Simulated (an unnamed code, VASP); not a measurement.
# Ti4HS8Cl: VASP beside the unnamed code, part 2 of 2

Wanted: the spread between two codes on one cell, functional and k mesh. The structure shown is the end of the VASP relaxation below.

VASP 6.6.1 and the unnamed code.

So far: Starting point; VASP: relaxation, revPBE with D3(BJ).

### Step 3. The unnamed code: single point, revPBE with D3(BJ)

Level of this step: the unnamed code beside VASP: Kohn-Sham DFT, plane waves, revPBE with D3(BJ) (unnamed code).

The unnamed code runs on its default PAW (the set named soft_2) files.

The same cell, functional, mesh and smearing now go to the unnamed code, which takes its cutoff from its data sets.

Input file input.yaml:

```yaml
crystal:
  lattice:
    - [6.82400115, 0.0, 0.0]
    - [-3.41200057, 5.90975835, 0.0]
    - [0.0, 0.0, 22.0599]
  atoms:
    - { symbol: S, position: [0.33333333, 0.16666667, 0.36672877] }
    - { symbol: S, position: [0.33333333, 0.66666667, 0.36672877] }
    - { symbol: S, position: [0.83333333, 0.16666667, 0.36672877] }
    - { symbol: S, position: [0.83333333, 0.66666667, 0.36672877] }
    - { symbol: S, position: [0.1701135, 0.3375044, 0.4960662] }
    - { symbol: S, position: [0.16227691, 0.83206006, 0.49584511] }
    - { symbol: S, position: [0.66678734, 0.32869345, 0.49541172] }
    - { symbol: S, position: [0.66632473, 0.83315123, 0.49485669] }
    - { symbol: Ti, position: [0.0002369, 0.98422784, 0.43109989] }
    - { symbol: Ti, position: [0.99888081, 0.49951228, 0.43138566] }
    - { symbol: Ti, position: [0.51534038, 0.01427685, 0.43061659] }
    - { symbol: Ti, position: [0.48437387, 0.50014413, 0.43115894] }
    - { symbol: Cl, position: [0.7879359, 0.60509263, 0.63618797] }
    - { symbol: H, position: [0.94764274, 0.79052762, 0.65894698] }
hamiltonian:
  xc: revpbe
  pseudopotentials: { kind: paw }
  dispersion: d3bj
kpoints:
  mp_grid: { grid: [3, 3, 1] }
scf:
  occupations: { method: gaussian, width: 0.05 }
  n_extra_bands: 7
efield:
  axis: 3
  dipole_correction: true
  ramp_width: 0.04
output:
  forces: true
  eigenvalues: true
  write_density: true
  write_potential: true
  elf: true
  volumetric_format: npy
```

Run with:

```
$ dft run input.yaml --threads 4 --pin off --max-ram 9216MiB --backend cpu --events-out ev --progress --plain --runs-dir out
```

Numbers of over 12 decimals in the logs are rounded to 6 here.

Output:

```text
scf.n_extra_bands = 7 over 52 filled bands (N_el = 104.0): the run solves 59 bands
Engine: dft, x86_64-unknown-linux-gnu
Pseudopotentials: kind: paw
Pseudopotential: S, paw, valence charge 6, recommended cutoff 420 eV (normal), S.paw
Pseudopotential: Ti, paw, valence charge 12, recommended cutoff 420 eV (normal), Ti.paw
Pseudopotential: Cl, paw, valence charge 7, recommended cutoff 420 eV (normal), Cl.paw
Pseudopotential: H, paw, valence charge 1, recommended cutoff 420 eV (normal), H.paw
Functional definition: revPBE
  parameter kappa = 1.245
  parameter beta = 0.066725
  exchange = pbe_x(kappa = kappa, mu = beta*pi^2/3)
  correlation = pbe_c(beta = beta)
Crystal: 14 atoms, lattice volume = 889.636 Å³
Basis set: ecut = 420 eV, 17473 PW (Γ), exchange–correlation on 96×96×300 points (8 copies of the dense FFT grid, shifted against one another)
Bands: 59, of which v1, the nominal top of the filled ones, is band 52 counted from 1 (51 counted from 0)
Symmetry: 1 space group operations
Space group: P1 (ITA 1), of the structure as read, at distance tolerance 9.6e-5 Å
k-points: 5 of 9 (time reversal used)
Non-local potential: S, projectors of the file, l = 0: 2, l = 1: 2, l = 2: 2
Non-local potential: Ti, projectors of the file, l = 0: 3, l = 1: 2, l = 2: 3, l = 3: 1
Non-local potential: Cl, projectors of the file, l = 0: 2, l = 1: 2, l = 2: 2
Non-local potential: H, projectors of the file, l = 0: 2, l = 1: 1
PAW form: soft (Blöchl's): semilocal exchange-correlation on the pseudo side does not see the compensation charge
PAW frozen core: S, regenerated for the run's functional, and the local potential with it (the file was generated under x = pbe(κ = 0.804, μ = 0.219515), c = pbe(β = 0.066725))
PAW frozen core: Ti, regenerated for the run's functional, and the local potential with it (the file was generated under x = pbe(κ = 0.804, μ = 0.219515), c = pbe(β = 0.066725))
PAW frozen core: Cl, regenerated for the run's functional, and the local potential with it (the file was generated under x = pbe(κ = 0.804, μ = 0.219515), c = pbe(β = 0.066725))
PAW one-centre angular grid: S, 110 points (default); XC on 64 Gauss nodes
PAW one-centre angular grid: Ti, 590 points (default); XC on 64 Gauss nodes
PAW one-centre angular grid: Cl, 110 points (default); XC on 64 Gauss nodes
PAW one-centre angular grid: H, 110 points (default); XC on 64 Gauss nodes
Initial density: superposition of atomic densities (neutral atoms: chi_scale 0, normalization atom), corrected by the library's trained network
Initial wavefunctions: pseudopotential atomic-orbital guess
Functional: x = revpbe(κ = 1.245, μ = 0.219515), c = pbe(β = 0.066725)
SCF iter   1: F=—  HF=-18369.223487 eV  |F-HF|=—  |Δ(HF+E_count)|=         —  Δρ=2.36e-3  dr2=8.94e-2  ethr=1.77e-3  p=0.042 e·Å  D=8.55e-3 V/Å  ΔV_dip=-0.19 eV  dr2_dipole=2.73e-3  V_vac-E_F(+/−)=5.60/5.79 eV  ⟨swp⟩=6.6  Hψ=1304  notcnv=0
efield: sawtooth ramp at fractional position 0.9928 (placed from the atoms, in the widest stretch of the axis that holds none; the zero of the levels goes with the place), width 0.0400; the density the first Hamiltonian is built on has a dipole p = 0.042 e·Å; the dipole correction subtracts the counter field D = 8.55e-3 V/Å, which shifts the + side's vacuum level by -0.19 eV against the − side's; the planar-averaged density in the ramp window peaks in size at 4.3e-5 e/Å³
preconditioner: auto → Resta (q_TF=auto, 1.908 Å⁻¹)  ε∞=3.8  [insulator: Δε(μ)=0.371 eV  Ē_g=6.359 eV  σ=0.050 eV  W_gap=1.00  n_scr=96 (ndim 8)  ℏωp=10.6 eV  f_vac=0.660  D(μ)=0.00/eV (n_scr^D=0)  ε∞_Penn≈3.8  vacuum switching on, ρ_ref=2.9e-3 e/Å³]
SCF iter   2: F=—  HF=-18369.231756 eV  |F-HF|=—  |Δ(HF+E_count)|=   8.27e-3  Δρ=2.95e-3  dr2=1.33e-1  ethr=8.59e-5  p=0.069 e·Å  D=1.41e-2 V/Å  ΔV_dip=-0.31 eV  dr2_dipole=9.06e-5  V_vac-E_F(+/−)=5.57/5.88 eV  ⟨swp⟩=3.0  Hψ=565  notcnv=0  defer=12
SCF iter   3: F=—  HF=-18369.217783 eV  |F-HF|=—  |Δ(HF+E_count)|=   1.40e-2  Δρ=7.26e-4  dr2=5.91e-3  ethr=8.59e-5  p=0.069 e·Å  D=1.40e-2 V/Å  ΔV_dip=-0.31 eV  dr2_dipole=9.08e-5  V_vac-E_F(+/−)=5.49/5.80 eV  ⟨swp⟩=2.0  Hψ=436  notcnv=0  defer=12
SCF iter   4: F=—  HF=-18369.219769 eV  |F-HF|=—  |Δ(HF+E_count)|=   1.99e-3  Δρ=2.38e-4  dr2=2.27e-3  ethr=5.69e-6  p=0.077 e·Å  D=1.58e-2 V/Å  ΔV_dip=-0.35 eV  dr2_dipole=5.43e-4  V_vac-E_F(+/−)=5.42/5.77 eV  ⟨swp⟩=2.0  Hψ=447  notcnv=0  defer=12
SCF iter   5: F=—  HF=-18369.219649 eV  |F-HF|=—  |Δ(HF+E_count)|=   1.21e-4  Δρ=9.26e-5  dr2=2.52e-4  ethr=2.18e-6  p=0.086 e·Å  D=1.75e-2 V/Å  ΔV_dip=-0.39 eV  dr2_dipole=3.09e-6  V_vac-E_F(+/−)=5.39/5.78 eV  ⟨swp⟩=2.0  Hψ=397  notcnv=0  defer=12
SCF iter   6: F=—  HF=-18369.219631 eV  |F-HF|=—  |Δ(HF+E_count)|=   1.77e-5  Δρ=7.71e-5  dr2=1.32e-4  ethr=2.42e-7  p=0.088 e·Å  D=1.79e-2 V/Å  ΔV_dip=-0.39 eV  dr2_dipole=2.07e-7  V_vac-E_F(+/−)=5.38/5.77 eV  ⟨swp⟩=2.0  Hψ=447  notcnv=0  defer=12
SCF iter   7: F=—  HF=-18369.219616 eV  |F-HF|=—  |Δ(HF+E_count)|=   1.51e-5  Δρ=4.01e-5  dr2=3.17e-5  ethr=1.27e-7  p=0.088 e·Å  D=1.80e-2 V/Å  ΔV_dip=-0.40 eV  dr2_dipole=1.35e-6  V_vac-E_F(+/−)=5.37/5.77 eV  ⟨swp⟩=2.0  Hψ=410  notcnv=0  defer=12
SCF iter   8: F=—  HF=-18369.219256 eV  |F-HF|=—  |Δ(HF+E_count)|=   3.60e-4  Δρ=1.32e-5  dr2=2.77e-6  ethr=3.05e-8  p=0.089 e·Å  D=1.81e-2 V/Å  ΔV_dip=-0.40 eV  dr2_dipole=6.06e-8  V_vac-E_F(+/−)=5.37/5.77 eV  ⟨swp⟩=2.0  Hψ=420  notcnv=0  defer=12
SCF iter   9: F=—  HF=-18369.219255 eV  |F-HF|=—  |Δ(HF+E_count)|=   6.54e-7  Δρ=4.41e-6  dr2=2.50e-7  ethr=2.66e-9  p=0.089 e·Å  D=1.82e-2 V/Å  ΔV_dip=-0.40 eV  dr2_dipole=2.11e-9  V_vac-E_F(+/−)=5.37/5.77 eV  ⟨swp⟩=2.0  Hψ=434  notcnv=0  defer=12
SCF iter  10: F=-18369.219255 eV  HF=-18369.219255 eV  |F-HF|=7.78e-9  |Δ(HF+E_count)|=   1.82e-8  Δρ=1.85e-6  dr2=5.53e-8  ethr=9.62e-11  p=0.089 e·Å  D=1.82e-2 V/Å  ΔV_dip=-0.40 eV  dr2_dipole=2.89e-12  V_vac-E_F(+/−)=5.37/5.77 eV  ⟨swp⟩=17.4  Hψ=2462  notcnv=0
SCF 1 converged in 10 iterations: F = -18369.219255 eV  dr2 = 5.53e-8
  greatest PAW one-centre occupation: 0.999 electrons in one spin orbital (limit 2), on the Ti atom at site 9 (counted from 0), in its partial waves of l = 0
WARN: The output density's exchange-correlation potential varies sharply where the density is thin. Do not read a vacuum level from v_tot or v_xc, or from such a field of the output density. On a cell that repeats whose density bears no net charge and no dipole along the vacuum's axis use v_es (v_loc + v_h of the components); under efield.dipole_correction with no amplitude use v_es + v_field, which holds any externa [...]
SCF converged after 10 iterations
Free energy (F): -18369.219255 eV
Harris-Foulkes:  -18369.219255 eV  (|F-HF|=7.78e-9)
Internal energy: -18369.219255 eV  (E = F + TS)
E sigma→0 (E₀):  -18369.219255 eV
Entropy (-TS):   -0.000000 eV (-0.000 meV/atom)
Fermi energy:    -1.839798 eV
Dipole field:    D = 0.018163 V/Å  (p = 0.089296 e·Å, saw-weighted, corrected)
Work function:   Φ+ = 5.3681 eV   Φ− = 5.7688 eV
Levels:          The Fermi level and band energies are counted from a zero that moves with the ramp; work functions are not
--- Per-component energies (eV) ---
  E_band       = -1848.871897
  E_kinetic    = 2113.312357
  E_local      = -57658.916463  (includes V_loc(G=0)·N_el)
  E_nonlocal   = 274.736027
  E_hartree    = 27724.583912
  E_xc         = -1286.783491
  E_vxc        = -1322.281475  (∫ρ·V_xc dr)
  E_paw        = -9679.705762  (= ΣΔE_a)
  E_vpaw       = -707.631798  (= ΣTr[D̂ρ^β])
  E_aug_tail   = -0.000539  (compensation charges beyond the density's cutoff)
  E_efield     = 0.000811  (sawtooth field / dipole correction)
  E_vefield    = 2.741045  (∫n·V_field dr)
  E_ewald      = 20150.866674
  E_disp       = -6.910335  (pairwise vdW)
  E_core_change = -0.402446  (= ΣΔE_core)
  E_smearing   = -0.000000  (= −TS)
  E_closure    = -0.000000  (closes the sum)
  Σ components = -18369.219255   (vs F -18369.219255, Δ=0.00e0)
--- Forces (eV/Å), atoms counted from 1 ---
  atom   1  S     -0.02871846    -0.00003785     0.05606708
  atom   2  S      0.02914776    -0.20003919    -0.03331802
  atom   3  S     -0.13241195     0.06563416    -0.04749385
  atom   4  S      0.13386356     0.10584331    -0.00957303
  atom   5  S      0.00176337     0.00168845    -0.00503125
  atom   6  S     -0.01389044     0.00890418     0.00369500
  atom   7  S      0.00579948    -0.01000304     0.00314709
  atom   8  S      0.00299839     0.00997619     0.02057654
  atom   9  Ti    -0.00405969     0.00438773     0.00496553
  atom  10  Ti     0.00728371     0.00624235     0.00453653
  atom  11  Ti    -0.01552996    -0.00813688     0.00098976
  atom  12  Ti     0.00636339    -0.00771435    -0.00498553
  atom  13  Cl     0.01136976     0.01359754     0.01296567
  atom  14  H     -0.00399296     0.00962431    -0.00651331
  max |Σ_I F_I| component: 3.31e-5 eV/Å
--- Band table (eV; the first three rows and the last of 5) ---
  k-point 0: bands = [... 48 lower, -3.1869, -3.1401, -2.0239, -2.0072, -1.6730, -1.4683, -1.4497, -1.2624, ... 3 higher]
  k-point 1: bands = [... 48 lower, -3.2248, -3.1720, -2.7299, -2.6888, -1.4960, -1.1648, -1.0054, -0.9248, ... 3 higher]
  k-point 2: bands = [... 48 lower, -3.2212, -3.1691, -2.7301, -2.6863, -1.4989, -1.1667, -1.0077, -0.9279, ... 3 higher]
  k-point 4: bands = [... 48 lower, -3.2170, -3.1673, -2.7275, -2.6849, -1.4981, -1.1695, -1.0080, -0.9288, ... 3 higher]
```

Run time: 8 s. Hardware: 4 threads of AMD EPYC 9R45, shared host; peak memory 1.5 GiB; 20 s of CPU time.

### Step 4. Comparison

Known differences besides the potentials themselves: the data sets hold 104 valence electrons in the unnamed code (default PAW (the set named soft_2) files) and 72 in VASP; the cutoff is 420 eV in the unnamed code and 300 eV in VASP (PREC = Normal, projectors in real space); the unnamed code makes its cores anew for this functional, VASP keeps those of its PBE data sets; VASP leaves aspherical gradient terms in its spheres out (LASPH is not set), the unnamed code keeps them. Total energies have different zeros and are not compared.

Compared:

| quantity | unnamed code | VASP | difference |
| --- | --- | --- | --- |
| gap on the k mesh (eV) | 0.334 | 0.285 | +0.050 |

Forces on 9 of the 14 atoms, those with the largest forces and the largest differences (eV/Å; atoms numbered as in POSCAR):

| atom | unnamed code x, y, z | VASP x, y, z |
| --- | --- | --- |
| S1 | -0.029, 0.000, 0.056 | -0.028, 0.001, 0.067 |
| S2 | 0.029, -0.200, -0.033 | 0.027, -0.201, -0.031 |
| S3 | -0.132, 0.066, -0.047 | -0.131, 0.070, -0.047 |
| S4 | 0.134, 0.106, -0.010 | 0.136, 0.104, -0.009 |
| S5 | 0.002, 0.002, -0.005 | -0.008, -0.003, -0.008 |
| S7 | 0.006, -0.010, 0.003 | 0.009, 0.001, 0.002 |
| S8 | 0.003, 0.010, 0.021 | 0.003, 0.011, 0.013 |
| Ti11 | -0.016, -0.008, 0.001 | -0.013, -0.002, 0.002 |
| Cl13 | 0.011, 0.014, 0.013 | 0.008, 0.007, 0.008 |

The forces differ by 4.6 meV/Å r.m.s., which is 9.4 % of the r.m.s. force of 0.05 eV/Å (both taken over all components, held atoms included). A gap on the mesh is an upper bound, since the band edges may lie between its points. VASP's last cycles still show a density residual of 2e-03, so its state may not be settled.

### Step 5. Summary of results

| Quantity | Value |
| --- | --- |
| r.m.s. force difference (single point, revPBE with D3(BJ)) | 4.6 meV/Å |
| difference in gap on the k mesh (single point, revPBE with D3(BJ)) | 0.050 eV |

In words: The difference in gap on the k mesh is 0.050 eV (single point, revPBE with D3(BJ)), within the 0.08 eV picked in this series as the mark of a large difference. How closely two codes agree says nothing of how well the functional describes the real material.

[Lines on the potential files, build, host, timing and source positions are cut from VASP's logs without a mark.]

[Logs are printed without paths, hosts, clocks, repeated set-up lines and the standing remarks that a program may print on its own settings, such as how far it seeks lower states.]

[Hosts, paths, dates, database ids (printed as entryN), source tags and the programs' standing remarks are cut or masked in the printed files.]
